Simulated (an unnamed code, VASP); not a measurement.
# Cross-check of HfN between VASP and the unnamed code, part 2 of 2

Aim: how closely do two programs agree when they are given the same cell, functional and k mesh? The cell is taken from a series of runs on this material, whose earlier steps may have relaxed, scaled, displaced or heated it; both programs get it as it stands.

VASP 6.6.1 and the unnamed code.

So far: Starting point; VASP: zone-centre phonons, PBEsol.

## Step 3: unnamed code: zone-centre phonons, PBEsol

Level of this step: the unnamed code beside VASP: Kohn-Sham DFT, plane waves, PBEsol (unnamed code).

The unnamed code runs on its PAW soft_1 files.

The same cell, functional, mesh and smearing now go to the unnamed code, which takes its cutoff from its data sets.

Input file input.yaml:

```yaml
crystal:
  lattice:
    - [0.0, 2.2057982051, 2.2659153537]
    - [2.2057982051, 0.0, 2.2659153537]
    - [2.2057982051, 2.2057982051, 0.0]
  atoms:
    - { symbol: "N", position: [0.5, 0.5, 0.5] }
    - { symbol: Hf, position: [0.0, 0.0, 0.0] }
kpoints:
  mp_grid: { grid: [16, 16, 16] }
hamiltonian:
  xc: pbesol
  pseudopotentials: { kind: paw, paw: { folder: soft_1 }, xc_functional: pbe }
scf:
  occupations: { method: methfessel_paxton, width: 0.2 }
output:
  eigenvalues: true
phonons:
  method: dfpt
```

The run is started by

```
$ dft run input.yaml --threads 4 --pin off --max-ram 10240MiB --backend cpu --events-out ev --progress --plain --runs-dir out
```

Numbers of over 12 decimals in the logs are rounded to 6 here.

The log of the run:

```text
zone centre: on kpoints.mp_grid the ground state, and the responses unless they are solved on pairs of k-points, stand on 621 of the mesh's 4096 k-points, reduced under 8 symmetry operations, with k and −k counted as one. Each operation leaves every solved displacement unchanged or reverses it
Engine: dft, aarch64-unknown-linux-gnu
Pseudopotentials: kind: paw
Pseudopotential: N, paw, valence charge 5, recommended cutoff 420 eV (normal), soft_1/N.paw
Pseudopotential: Hf, paw, valence charge 26, recommended cutoff 420 eV (normal), soft_1/Hf.paw
Functional definition: PBEsol
  exchange = pbesol_x
  correlation = pbesol_c
Crystal: 2 atoms, lattice volume = 22.050 Å³
Basis set: ecut = 420 eV, 427 PW (Γ), exchange–correlation on 48×48×48 points (8 copies of the dense FFT grid, shifted against one another)
Bands: 20, of which v1, the nominal top of the filled ones, is band 16 counted from 1 (15 counted from 0)
Symmetry: 16 space group operations
k-points: 621 of 4096 (irreducible under 8 space group operations)
Non-local potential: N, projectors of the file, l = 0: 2, l = 1: 2, l = 2: 1
Non-local potential: Hf, projectors of the file, l = 0: 3, l = 1: 2, l = 2: 2, l = 3: 3
PAW form: soft (Blöchl's): semilocal exchange-correlation on the pseudo side does not see the compensation charge
PAW frozen core: N, regenerated for the run's functional, and the local potential with it (the file was generated under x = pbe(κ = 0.804, μ = 0.219515), c = pbe(β = 0.066725))
PAW frozen core: Hf, regenerated for the run's functional, and the local potential with it (the file was generated under x = pbe(κ = 0.804, μ = 0.219515), c = pbe(β = 0.066725))
PAW one-centre angular grid: N, 110 points (default); XC on 64 Gauss nodes
PAW one-centre angular grid: Hf, 590 points (default); XC on 64 Gauss nodes
Initial density: superposition of atomic densities (chi_scale 0.1, normalization cell, long waves kept (reshape's long-wave potential 0.00 eV rms))
Initial wavefunctions: pseudopotential atomic-orbital guess
Functional: x = pbesol(κ = 0.804, μ = 0.123457), c = pbesol(β = 0.046)
SCF iter   1: F=—  HF=-15981.020099 eV  |F-HF|=—  |Δ(HF+E_count)|=         —  Δρ=4.86e-2  dr2=3.00e-1  ethr=3.10e-3  ⟨swp⟩=4.7  Hψ=52762  notcnv=0
preconditioner: auto → Kerker (q_TF=auto, 2.888 Å⁻¹)  [metal: Δε(μ)=0.022 eV  Ē_g=19.231 eV  σ=0.200 eV  W_gap=0.09  n_scr=14 (ndim 8)  ℏωp=42.6 eV  f_vac=0.000  D(μ)=0.57/eV (n_scr^D=0)]
SCF iter   2: F=—  HF=-15980.990599 eV  |F-HF|=—  |Δ(HF+E_count)|=   2.95e-2  S|Δr|=    0.00e0  Δρ=2.93e-2  dr2=8.39e-2  ethr=9.67e-4  ⟨swp⟩=1.1  Hψ=17501  notcnv=0
SCF iter   3: F=—  HF=-15980.981175 eV  |F-HF|=—  |Δ(HF+E_count)|=   9.42e-3  S|Δr|=    0.00e0  Δρ=6.79e-3  dr2=8.62e-3  ethr=2.71e-4  ⟨swp⟩=1.0  Hψ=12293  notcnv=0
SCF iter   4: F=—  HF=-15980.979570 eV  |F-HF|=—  |Δ(HF+E_count)|=   1.60e-3  S|Δr|=    0.00e0  Δρ=1.66e-3  dr2=3.79e-4  ethr=2.78e-5  ⟨swp⟩=2.0  Hψ=18048  notcnv=0
SCF iter   5: F=—  HF=-15980.979396 eV  |F-HF|=—  |Δ(HF+E_count)|=   1.74e-4  S|Δr|=    0.00e0  Δρ=1.09e-3  dr2=1.50e-4  ethr=1.22e-6  ⟨swp⟩=2.1  Hψ=22230  notcnv=0
SCF iter   6: F=—  HF=-15980.979365 eV  |F-HF|=—  |Δ(HF+E_count)|=   3.08e-5  S|Δr|=    0.00e0  Δρ=4.10e-4  dr2=2.26e-5  ethr=4.85e-7  ⟨swp⟩=2.0  Hψ=19091  notcnv=0
SCF iter   7: F=—  HF=-15980.979363 eV  |F-HF|=—  |Δ(HF+E_count)|=   2.17e-6  S|Δr|=    0.00e0  Δρ=1.05e-4  dr2=1.54e-6  ethr=7.28e-8  ⟨swp⟩=1.0  Hψ=12351  notcnv=0
SCF iter   8: F=—  HF=-15980.979362 eV  |F-HF|=—  |Δ(HF+E_count)|=   9.81e-7  S|Δr|=    0.00e0  Δρ=1.82e-5  dr2=5.33e-8  ethr=4.98e-9  ⟨swp⟩=2.4  Hψ=20444  notcnv=0
SCF iter   9: F=—  HF=-15980.979362 eV  |F-HF|=—  |Δ(HF+E_count)|=   6.17e-9  S|Δr|=    0.00e0  Δρ=2.71e-6  dr2=1.24e-9  ethr=1.72e-10  ⟨swp⟩=2.2  Hψ=21466  notcnv=0
SCF iter  10: F=—  HF=-15980.979362 eV  |F-HF|=—  |Δ(HF+E_count)|=  2.29e-10  S|Δr|=    0.00e0  Δρ=8.48e-7  dr2=1.67e-10  ethr=4.01e-12  ⟨swp⟩=2.1  Hψ=22180  notcnv=0
SCF iter  11: F=-15980.979362 eV  HF=-15980.979362 eV  |F-HF|=3.64e-12  |Δ(HF+E_count)|=  2.91e-11  S|Δr|=    0.00e0  Δρ=7.22e-8  dr2=6.79e-13  ethr=1.00e-12  ⟨swp⟩=6.4  Hψ=68776  notcnv=0
the search or the solves at the SCF's close seem to have found levels that the self-consistency loop had missed (the run counts 1). By its estimate they hold under 1e-12 electrons; where the run keeps them, the occupations were computed again with them
SCF 1 converged in 11 iterations: F = -15980.979362 eV  dr2 = 6.79e-13
  greatest PAW one-centre occupation: 0.998 electrons in one spin orbital (limit 2), on the Hf atom at site 1 (counted from 0), in its partial waves of l = 0
DFPT response loops at Γ: preconditioner auto → Kerker (q_TF=auto, 2.888 Å⁻¹) (partly filled bands, converged f_vac=0.000); β = 1.00, the filter's whole step (`scf.mixing.beta` (0.50) is not read by the response loops under this deck's `scf.mixing.preconditioner`; to damp them name `kerker` or `kerker_dos`, under which they read `scf.mixing.beta`, and type it under 1.00, their step now; both keys bind the ground state too); Broyden in place of MSR1
SCF converged after 11 iterations
Stability not checked: this state was not tested for a lower state beside it, because cold or Methfessel-Paxton smearing, or corrected tetrahedra, fill the levels in a way that the test cannot read (fill_not_monotonic; see scf.lower_state_search)
Free energy (F): -15980.979362 eV
Harris-Foulkes:  -15980.979362 eV  (|F-HF|=3.64e-12)
Internal energy: -15980.979166 eV  (E = F + TS)
E sigma→0 (E₀):  -15980.979313 eV
Entropy (-TS):   -0.000196 eV (-0.098 meV/atom)
Fermi energy:    23.046636 eV
Step filling:    the computed levels leave a gap of 0.0144 eV = 0.1 smearing widths at the electron count; against every level under it full and every level over it empty, smearing changes F+E_penalty+E_count by -0.062 meV and its σ→0 estimate by -0.013 meV
--- Per-component energies (eV) ---
  E_band       = 159.134512
  E_kinetic    = 542.543101
  E_local      = -5821.284449  (includes V_loc(G=0)·N_el)
  E_nonlocal   = 103.350560
  E_hartree    = 2877.009288
  E_xc         = -325.964952
  E_vxc        = -333.033108  (∫ρ·V_xc dr)
  E_paw        = -7701.769197  (= ΣΔE_a)
  E_vpaw       = -86.461139  (= ΣTr[D̂ρ^β])
  E_aug_tail   = 0.001035  (compensation charges beyond the density's cutoff)
  E_ewald      = -5656.143707
  E_core_change = 1.279155  (= ΣΔE_core)
  E_smearing   = -0.000196  (= −TS)
  E_closure    = -0.000000  (closes the sum)
  Σ components = -15980.979362   (vs F -15980.979362, Δ=0.00e0)
--- Band table (eV; the first three rows and the last of 621) ---
  k-point 0: bands = [... 12 lower, 20.0020, 20.1553, 20.1553, 22.3945, 22.7159, 22.7159, 24.4844, 25.2655]
  k-point 1: bands = [... 12 lower, 19.6381, 19.8185, 19.8895, 22.5651, 22.8434, 22.8534, 24.8076, 25.6053]
  k-point 2: bands = [... 12 lower, 18.7129, 19.1838, 19.2777, 22.9219, 23.1243, 23.2147, 25.6298, 26.4787]
  k-point 620: bands = [... 12 lower, 17.4304, 19.0101, 19.5084, 19.5084, 27.3331, 28.8899, 28.8899, 29.1575]
--- Phonons (Γ-DFPT): 4 representative perturbations + reference, on 621 of 4096 k-points (Σ response iterations 12) ---
  k mesh reduced under 8 symmetry operations, with k and −k counted as one. Each operation leaves every solved displacement unchanged or reverses it
  ASR residual: 2.131e-5 → 0.000e0 eV/Å²; symmetrization residual: 2.196e-6 eV/Å²
  ASR residual per site (eV/Å²): 1.99e-5 2.13e-5
  Γ frequencies (cm⁻¹): 0.00 0.00 0.00 477.20 562.48 562.48
  non-analytic LO–TO correction: not included (Born effective charges unavailable; polar crystals: no LO–TO splitting at Γ)
```

The job ended after 38 s (4 threads of Arm Neoverse V1, shared host; peak memory 1.1 GiB).

Reading the cycles: dr2 is the Hartree energy of the density residual (eV), the measure of convergence; HF is the Harris–Foulkes estimate of the energy, which meets the free energy F at convergence.

## Step 4: Differences

Known differences besides the potentials themselves: the data sets hold 31 valence electrons in the unnamed code (on its PAW soft_1 files) and 15 in VASP; the cutoff is 420 eV in the unnamed code and 600 eV in VASP; the unnamed code makes its cores anew for this functional, VASP keeps those of its PBE data sets. Total energies have different zeros and are not compared.

The two programs side by side:

```csv
quantity,unnamed code,VASP,difference
optical mode 1 (cm⁻¹),477.2,479.5,-0.48 %
optical mode 2 to 3 (cm⁻¹),562.5,565.2,-0.49 %
```

Modes are paired by rising frequency, not by their patterns, so a pair may set unlike modes beside each other; they are those without the splitting of longitudinal modes.

## Step 5: Outcome

| Item | Value |
| --- | --- |
| r.m.s. difference of the optical zone-centre modes, each program's sorted by frequency (zone-centre phonons, PBEsol) | 2.6 cm⁻¹ |

What this shows: The r.m.s. difference of the optical zone-centre modes, each program's sorted by frequency is 2.6 cm⁻¹ (zone-centre phonons, PBEsol). The data sets hold unlike numbers of valence electrons (31 in the unnamed code and 15 in VASP), so part of the differences may come from the potentials. Such differences can come from data sets, numerical settings and the points named under the comparisons, not from the functional's error against experiment.

[Lines on the potential files, build, host, timing and source positions are cut from VASP's logs without a mark.]

[Logs are printed without paths, hosts, clocks, repeated set-up lines and the standing remarks that a program may print on its own settings, such as how far it seeks lower states.]

[Hosts, paths, dates, database ids (printed as entryN), source tags and the programs' standing remarks are cut or masked in the printed files.]

[VASP runs that did not converge can be left out without a line of their own.]
